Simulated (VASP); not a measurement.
# MgNi3C (Pm-3m) in VASP: further runs

MgNi3C is run at these levels: PBEsol; tasks: single point.

All numbers are computed with VASP 6.6.1; they aren't measurements. Logs are shortened: lines on timing, memory, paths and dates and some standing lists are left out, and cuts for length are marked.

## Step 1: The cell of the first run

The structure is cubic, space group Pm-3m (No. 221). Conventional cell: a = 3.846 Å, b = 3.846 Å, c = 3.846 Å, α = 90.00°, β = 90.00°, γ = 90.00°. Mg (site symmetry m-3m) has 12 Ni at 2.72 Å and 8 C at 3.33 Å within 3.6 Å. Ni (site symmetry 4/mmm) has 2 C at 1.92 Å within 2.6 Å. C (site symmetry m-3m) has 6 Ni at 1.92 Å within 2.6 Å.

## Step 2: Single point, PBEsol (11.38 Å³/atom)

Input file INCAR:

```
PREC = Accurate
ENCUT = 600
EDIFF = 1E-6
ISMEAR = 0
SIGMA = 0.1
LREAL = False
LASPH = True
NELM = 120
ALGO = Normal
ISIF = 2
LWAVE = False
LCHARG = True
GGA = PS
LELF = True
LVHAR = True
NBANDS = 26
GGA_COMPAT = False
```

Input file KPOINTS:

```
regular mesh
0
Gamma
  10 10 10
```

Input file POSCAR:

```
MgNi3C
1.0
    3.8461859034      0.0000000000      0.0000000000
    0.0000000000      3.8461859034      0.0000000000
    0.0000000000      0.0000000000      3.8461859034
Mg Ni C
1 3 1
Direct
    0.0000000000      0.0000000000      0.0000000000
    0.0000000000      0.5000000000      0.5000000000
    0.5000000000      0.0000000000      0.5000000000
    0.5000000000      0.5000000000      0.0000000000
    0.5000000000      0.5000000000      0.5000000000
```

Potentials or basis: VASP PAW PBE potentials, release 64 (Mg, Ni, C).

Started as:

```
cat potpaw_PBE.64/Mg/POTCAR potpaw_PBE.64/Ni/POTCAR potpaw_PBE.64/C/POTCAR > POTCAR
mpirun -np 1 vasp_std > vasp.out
```

OUTCAR:

```text
PREC = Accurate
   ENCUT = 600
   EDIFF = 1E-6
   ISMEAR = 0
   LREAL = False
   LASPH = True
   NELM = 120
   ISIF = 2
   GGA = PS

 ion  position               nearest neighbor table
   1  0.000  0.000  0.000-   2 2.72   3 2.72   4 2.72   2 2.72   3 2.72   2 2.72   4 2.72   2 2.72
                             3 2.72   4 2.72   3 2.72   4 2.72
   2  0.000  0.500  0.500-   5 1.92   5 1.92   4 2.72   1 2.72   1 2.72   4 2.72   1 2.72   3 2.72
                             1 2.72   3 2.72   4 2.72   3 2.72   4 2.72   3 2.72
   3  0.500  0.000  0.500-   5 1.92   5 1.92   4 2.72   1 2.72   1 2.72   4 2.72   2 2.72   4 2.72
                             2 2.72   4 2.72   1 2.72   2 2.72   1 2.72   2 2.72
   4  0.500  0.500  0.000-   5 1.92   5 1.92   3 2.72   1 2.72   2 2.72   3 2.72   2 2.72   1 2.72
                             3 2.72   3 2.72   1 2.72   2 2.72   2 2.72   1 2.72
   5  0.500  0.500  0.500-   2 1.92   3 1.92   4 1.92   4 1.92   3 1.92   2 1.92

  LATTYP: Found a simple cubic cell.
 ALAT       =     3.8461859034

  Lattice vectors:

 A1 = (   3.8461859034,   0.0000000000,   0.0000000000)
 A2 = (   0.0000000000,   3.8461859034,   0.0000000000)
 A3 = (   0.0000000000,   0.0000000000,   3.8461859034)

Analysis of symmetry for initial positions (statically):
=====================================================================
 Subroutine PRICEL returns:
 Original cell was already a primitive cell.

 Routine SETGRP: Setting up the symmetry group for a
 simple cubic supercell.

 Subroutine GETGRP returns: Found 48 space group operations
 (whereof 48 operations were pure point group operations)
 out of a pool of 48 trial point group operations.

The static configuration has the point symmetry O_h .

Analysis of symmetry for dynamics (positions and initial velocities):
=====================================================================
 Subroutine PRICEL returns:
 Original cell was already a primitive cell.

 Routine SETGRP: Setting up the symmetry group for a
 simple cubic supercell.

 Subroutine GETGRP returns: Found 48 space group operations
 (whereof 48 operations were pure point group operations)
 out of a pool of 48 trial point group operations.

The dynamic configuration has the point symmetry O_h .

 Subroutine INISYM returns: Found 48 space group operations
 (whereof 48 operations are pure point group operations),
 and found     1 'primitive' translations

----------------------------------------------------------------------------------------

[... 102 lines left out ...]
   IBRION =     -1    ionic relax: 0-MD 1-quasi-New 2-CG
   NFREE  =      0    steps in history (QN), initial steepest desc. (CG)
   ISIF   =      2    stress and relaxation
   ISYM   =      2    0-nonsym 1-usesym 2-fastsym
   POTIM  = 0.5000    time-step for ionic-motion
   TEBEG  =    0.0;   TEEND  =   0.0 temperature during run
   PSTRESS=    0.0 pullay stress
   NELECT =      36.0000    total number of electrons
   NUPDOWN=      -1.0000    fix difference up-down
   EMIN   =  10.00;   EMAX   =-10.00  energy-range for DOS
   EFERMI =   0.00;   METHOD = LEGACY
   ISMEAR =     0;   SIGMA  =   0.10  broadening in eV -4-tet -1-fermi 0-gaus
   EFERMI_NEDOS =   21; number of points for ismear=-14 and -15
   IALGO  =     38    algorithm
   IMIX   =      4    mixing-type and parameters
     AMIX     =   0.40;   BMIX     =  1.00
     AMIX_MAG =   1.60;   BMIX_MAG =  1.00
  volume/ion in A,a.u.               =      11.38        76.79
  Fermi-wavevector in a.u.,A,eV,Ry     =   1.405439  2.655895 26.875035  1.975259
  Thomas-Fermi vector in A             =   2.527900
   LORBIT       =      0    0 simple, 1 ext, 2 COOP (PROOUT), +10 PAW based schemes
   GGA     = PS    functional components
   LHFCALC =     F    Hartree Fock is set to
   AEXX    =    0.0000 exact exchange contribution
   IVDW    =     0    specifies the selected vdW correction
   LEPSILON=     F    determine dielectric tensor
   LRPA    =     F    only Hartree local field effects (RPA)
 non-spin polarized calculation
 Gauss-broadening in eV      SIGMA  =   0.10
  energy-cutoff  :      600.00
  volume of cell :       56.90
 maximum number of plane-waves:      1935
 NGX is ok and might be reduce to    32
   NGX = 15   NGY = 15   NGZ = 15

 number of electron      36.0000043 magnetization

 Free energy of the ion-electron system (eV)
  ---------------------------------------------------
  ext. energy  EPLUGINS =         0.00000000
  ---------------------------------------------------
  free energy    TOTEN  =       -30.54569322 eV

  energy without entropy =      -30.51608344  energy(sigma->0) =      -30.53088833

 E-fermi :   7.2027     XC(G=0): -12.0789

 val. band max:        7.1953460190   @ k =   0.4000   0.4000   0.4000
 cond. band min:       7.2119176968   @ k =   0.3000   0.3000   0.2000
 fundamental gap:      0.0165716779
 Fermi energy:         7.2027441547

 k-point     1 :       0.0000    0.0000    0.0000
  band No.  band energies     occupation
      1      -6.0219      2.00000
      2       1.1538      2.00000
      3       3.9275      2.00000
      4       3.9275      2.00000
      5       3.9275      2.00000
      6       4.0234      2.00000
[... 685 lines left out ...]
     25      14.9135      0.00000
     26      15.4262      0.00000

 [... further k-points ...]

------------------------ aborting loop because EDIFF is reached ----------------------------------------

  FORCE on cell =-STRESS in cart. coord.  units (eV):
  Direction    XX          YY          ZZ          XY          YZ          ZX
  --------------------------------------------------------------------------------------
  -------------------------------------------------------------------------------------
  Total       -3.4463026     -3.4463026     -3.4463026     -0.0000000     -0.0000000      0.0000000
  in kB      -97.0450022    -97.0450022    -97.0450022     -0.0000000     -0.0000000      0.0000000
  external PRESSURE =     -97.0450022 kB  Pullay stress =       0.0000000 kB

 VOLUME and BASIS-vectors are now :
 -----------------------------------------------------------------------------
  energy-cutoff  :      600.00
  volume of cell :       56.90
      direct lattice vectors                 reciprocal lattice vectors
     3.846185903  0.000000000  0.000000000     0.259997833  0.000000000  0.000000000
     0.000000000  3.846185903  0.000000000     0.000000000  0.259997833  0.000000000
     0.000000000  0.000000000  3.846185903     0.000000000  0.000000000  0.259997833

 POSITION                                       TOTAL-FORCE (eV/Angst)
 -----------------------------------------------------------------------------------
      0.00000      0.00000      0.00000         0.000000      0.000000      0.000000
      0.00000      1.92309      1.92309         0.000000      0.000000      0.000000
      1.92309      0.00000      1.92309         0.000000      0.000000      0.000000
      1.92309      1.92309      0.00000         0.000000      0.000000      0.000000
      1.92309      1.92309      1.92309         0.000000      0.000000      0.000000
 -----------------------------------------------------------------------------------
    total drift:                                0.000000     -0.000000     -0.000000

  FREE ENERGIE OF THE ION-ELECTRON SYSTEM (eV)
  ---------------------------------------------------
  free  energy   TOTEN  =       -30.5456932175 eV

  energy  without entropy=      -30.5160834387  energy(sigma->0) =      -30.53088833
```

OSZICAR:

```text
N       E                     dE             d eps       ncg     rms          rms(c)
DAV:   1     0.239152091683E+03    0.23915E+03   -0.18070E+04  2928   0.193E+03
DAV:   2    -0.159435316836E+02   -0.25510E+03   -0.24176E+03  2914   0.348E+02
DAV:   3    -0.357706810165E+02   -0.19827E+02   -0.18901E+02  3290   0.116E+02
DAV:   4    -0.365382157241E+02   -0.76753E+00   -0.76108E+00  3178   0.213E+01
DAV:   5    -0.365558617197E+02   -0.17646E-01   -0.17643E-01  3284   0.307E+00    0.236E+01
DAV:   6    -0.373122924488E+02   -0.75643E+00   -0.57657E+01  3572   0.132E+02    0.235E+01
DAV:   7    -0.305763777788E+02    0.67359E+01   -0.21833E+01  3444   0.826E+01    0.376E+00
DAV:   8    -0.305817632091E+02   -0.53854E-02   -0.10985E+00  3038   0.695E+00    0.194E+00
DAV:   9    -0.305466960750E+02    0.35067E-01   -0.42850E-02  3866   0.301E+00    0.315E-01
DAV:  10    -0.305459756255E+02    0.72045E-03   -0.79211E-03  3008   0.710E-01    0.157E-01
DAV:  11    -0.305457489768E+02    0.22665E-03   -0.15851E-03  4118   0.256E-01    0.776E-02
DAV:  12    -0.305456949500E+02    0.54027E-04   -0.11229E-04  4038   0.132E-01    0.192E-02
DAV:  13    -0.305456934548E+02    0.14953E-05   -0.34651E-05  3666   0.401E-02    0.360E-03
DAV:  14    -0.305456932175E+02    0.23731E-06   -0.15571E-06  1986   0.146E-02
   1 F= -.30545693E+02 E0= -.30530888E+02  d E =-.296098E-01
```

stdout:

```text
POSCAR found type information on POSCAR MgNiC
 POSCAR found :  3 types and       5 ions
 scaLAPACK will be used
 -----------------------------------------------------------------------------
|                                                                             |
|                                                                             |
|     You enforced a specific xc type in the INCAR file but a different       |
|     I HOPE YOU KNOW WHAT YOU ARE DOING!                                     |
|                                                                             |
 -----------------------------------------------------------------------------

 LDA part: xc-table for (Slater+PW92), standard interpolation
 POSCAR, INCAR and KPOINTS ok, starting setup
 FFT: planning ... GRIDC
 FFT: planning ... GRID_SOFT
 FFT: planning ... GRID
 WAVECAR not read
 entering main loop
```

Run time: 36 s. Hardware: 1 thread of Intel Xeon 6975P-C (Granite Rapids), shared host; peak memory 0.23 GiB.

What came out:

- Free energy: -30.5457 eV
- Pressure: -9.7 GPa
- Band gap on the k mesh: zero (bands 18 and 19 overlap by 0.85 eV)

Levels at points of the mesh, in eV from the Fermi level:
```csv
k point,band 15,band 16,band 17,band 18,band 19,band 20,band 21,band 22
"(0.00, 0.00, 0.00)",-1.28,-0.70,-0.70,-0.70,-0.42,3.07,4.91,4.91
"(0.50, 0.00, 0.00)",-1.29,-0.93,-0.70,0.16,0.16,3.23,3.98,5.61
"(0.50, 0.50, 0.00)",-1.26,-0.94,-0.35,-0.09,-0.09,1.23,4.51,5.46
"(0.50, 0.50, 0.50)",-0.93,-0.93,-0.63,-0.63,-0.63,1.14,1.14,1.14
```

Caveat: the cell stands under tension; the PAW data sets were made with another functional, which shifts forces and pressure a little. Spin polarisation is off, so any magnetic state and its effect on volume and gap are missing.

## Step 3: Single point, PBEsol (9.45 Å³/atom)

This run uses another cell than the first one, of 9.45 Å³/atom.

Input file INCAR:

```
PREC = Accurate ; ENCUT = 520
EDIFF = 1E-7 ; ISMEAR = 0
SIGMA = 0.1 ; LREAL = F
LASPH = T ; NELM = 80
ALGO = Normal ; ISIF = 2
LWAVE = F ; LCHARG = T
GGA = PS ; LELF = T
LVHAR = T ; NBANDS = 26
```

KPOINTS is that of step 2.

POSCAR, as its differences from that of step 2:

```diff
@@ -2,5 +2,5 @@
 1.0
-    3.8461859034      0.0000000000      0.0000000000
-    0.0000000000      3.8461859034      0.0000000000
-    0.0000000000      0.0000000000      3.8461859034
+    3.6148410725      0.0000000000      0.0000000000
+    0.0000000000      3.6148410725      0.0000000000
+    0.0000000000      0.0000000000      3.6148410725
 Mg Ni C
```

Potentials or basis: VASP PAW PBE potentials, release 64 (Mg, Ni, C).

Started as:

```
cat potpaw_PBE.64/Mg/POTCAR potpaw_PBE.64/Ni/POTCAR potpaw_PBE.64/C/POTCAR > POTCAR
mpirun -np 1 vasp_std > vasp.out
```

Wall time 100 s (1 thread of Intel Xeon 8259CL, shared host); peak memory 0.2 GiB.

The run converged. Its results:

| Property | Result |
| --- | --- |
| Free energy | -30.0487 eV |
| Pressure | 33.0 GPa |
| Band gap on the k mesh | zero (bands 18 and 19 overlap by 1.09 eV) |

Levels at points of the mesh, in eV from the Fermi level:
```
           k point  band 15  band 16  band 17  band 18  band 19  band 20  band 21  band 22
(0.00, 0.00, 0.00)    -1.72    -0.88    -0.88    -0.88    -0.58     4.29     5.75     5.75
(0.50, 0.00, 0.00)    -1.71    -1.26    -0.88     0.18     0.18     4.28     4.87     6.34
(0.50, 0.50, 0.00)    -1.70    -1.26    -0.57    -0.09    -0.09     1.53     5.56     6.37
(0.50, 0.50, 0.50)    -1.34    -1.34    -0.83    -0.83    -0.83     1.52     1.52     1.52
```

Caveat: the cell stands under pressure; the PAW data sets were made with another functional, which shifts forces and pressure a little.

## Step 4: Single point, PBEsol (9.77 Å³/atom)

This run uses another cell than the first one, of 9.77 Å³/atom.

Input file INCAR:

```
PREC     = Accurate       # precision mode
ENCUT    = 520            # plane-wave cutoff, eV
EDIFF    = 1E-7           # SCF threshold, eV
ISMEAR   = 0              # smearing method
SIGMA    = 0.1            # smearing width, eV
LREAL    = F              # projectors in reciprocal space
LASPH    = T              # aspherical terms in the spheres
NELM     = 80             # most SCF steps
ALGO     = Normal         # electronic algorithm
ISIF     = 2              # what is computed and relaxed
LWAVE    = F              # write WAVECAR
LCHARG   = T              # write CHGCAR
GGA      = PS             # functional
LELF     = T              # ELF
LVHAR    = T            
NBANDS   = 26             # bands
```

KPOINTS is that of step 3.

POSCAR, as its differences from that of step 3:

```diff
@@ -2,5 +2,5 @@
 1.0
-    3.6148410725      0.0000000000      0.0000000000
-    0.0000000000      3.6148410725      0.0000000000
-    0.0000000000      0.0000000000      3.6148410725
+    3.6554606642      0.0000000000      0.0000000000
+    0.0000000000      3.6554606642      0.0000000000
+    0.0000000000      0.0000000000      3.6554606642
 Mg Ni C
```

Started as:

```
cat potpaw_PBE.64/Mg/POTCAR potpaw_PBE.64/Ni/POTCAR potpaw_PBE.64/C/POTCAR > POTCAR
mpirun -np 1 vasp_std > vasp.out
```

Wall time 1.9 min (1 thread of Intel Xeon 8259CL, shared host); peak memory 0.21 GiB.

Results (log left out):

| Property | Result |
| --- | --- |
| Free energy | -30.3271 eV |
| Pressure | 22.7 GPa |
| Band gap on the k mesh | zero (bands 18 and 19 overlap by 1.04 eV) |

Levels at points of the mesh, in eV from the Fermi level:
```csv
k point,band 14,band 15,band 16,band 17,band 18,band 19,band 20,band 21,band 22,band 23
"(0.00, 0.00, 0.00)",-1.63,-1.63,-0.84,-0.84,-0.84,-0.55,4.05,5.60,5.60,5.71
"(0.50, 0.00, 0.00)",-1.62,-1.62,-1.19,-0.84,0.17,0.17,4.07,4.70,6.23,6.23
"(0.50, 0.50, 0.00)",-1.72,-1.61,-1.20,-0.53,-0.09,-0.09,1.47,5.36,6.19,6.19
"(0.50, 0.50, 0.50)",-1.31,-1.27,-1.27,-0.79,-0.79,-0.79,1.45,1.45,1.45,5.37
```

Caveat: the cell stands under pressure; the PAW data sets were made with another functional, which shifts forces and pressure a little. Spin polarisation is off, so any magnetic state and its effect on volume and gap are missing.

## Step 5: Overview

```csv
cell,cutoff (eV),gap on the mesh (eV),pressure (GPa)
"a = 3.846 Å, 5 atoms",600,none,-9.7
"a = 3.615 Å, 5 atoms",520,none,33.0
"a = 3.655 Å, 5 atoms",520,none,22.7
```

Alike in all rows: task single point; level PBEsol; potentials or basis VASP PAW PBE potentials, release 64 (Mg, Ni, C); no spin polarisation; k mesh 10 × 10 × 10; smearing gaussian 0.1 eV.

Caveats: the PAW data sets were made with another functional, which shifts forces and pressure a little; the cell stands under pressure (at least some runs); the cell stands under tension (at least some runs).

Total energies depend on the potentials used, so only differences within one code and one set of settings carry meaning.
